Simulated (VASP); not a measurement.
SnTe, 2 atoms in the cell. The structure is trigonal, space group R3m (No. 160). Conventional cell: a = 4.456 Å, b = 4.456 Å, c = 10.915 Å, α = 90.00°, β = 90.00°, γ = 120.00°. Around Te (site symmetry 3m) lie 6 Sn at 3.13 to 3.17 Å. Around Sn (site symmetry 3m) lie 6 Te at 3.13 to 3.17 Å. 

| Quantity | Value |
| --- | --- |
| Program | VASP 6.6.1 |
| Task | md scan |
| Functional | LDA |
| Potentials or basis | VASP PAW LDA potentials, release 64 (Te, Sn_d) |
| Cutoff | 360 eV |
| k mesh | 7 × 7 × 7 |
| Occupations | gaussian, width 0.03 eV |
| Spin | no spin polarisation |
| Mode name | optical mode at Gamma along [111] |
| Step ang | 0.01 |
| Start ang | -0.04 |
| Mode mass amu | 61.4973 |
| Ladder | scan |
| Ladder role | point |
| Ladder axis | EDIFF |
| Ladder value | 1e-05 |
| Further INCAR settings | ALGO = Normal; EDIFF = 1e-05; ISYM = 0; IBRION = 0; POTIM = 1; NSW = 9 |

Potentials or basis: VASP PAW LDA potentials, release 64 (Te, Sn_d).

Command:

```sh
$ cat potpaw_LDA.64/Te/POTCAR potpaw_LDA.64/Sn_d/POTCAR > POTCAR
$ mpirun -np 2 vasp_std > vasp.out
```

Hardware: 2 MPI ranks on Intel(R) Xeon(R) Platinum 8259CL CPU @ 2.50GHz (Skylake/Cascade Lake), with other jobs on the host.

**Question.** How long does it take, and how much memory?

**Answer.** It took 87 s on 2 MPI ranks on Intel(R) Xeon(R) Platinum 8259CL CPU @ 2.50GHz (Skylake/Cascade Lake), with other jobs on the host, peak memory 0.29 GiB a rank. Counts: scf iterations 43, k points 172, ion steps 9.
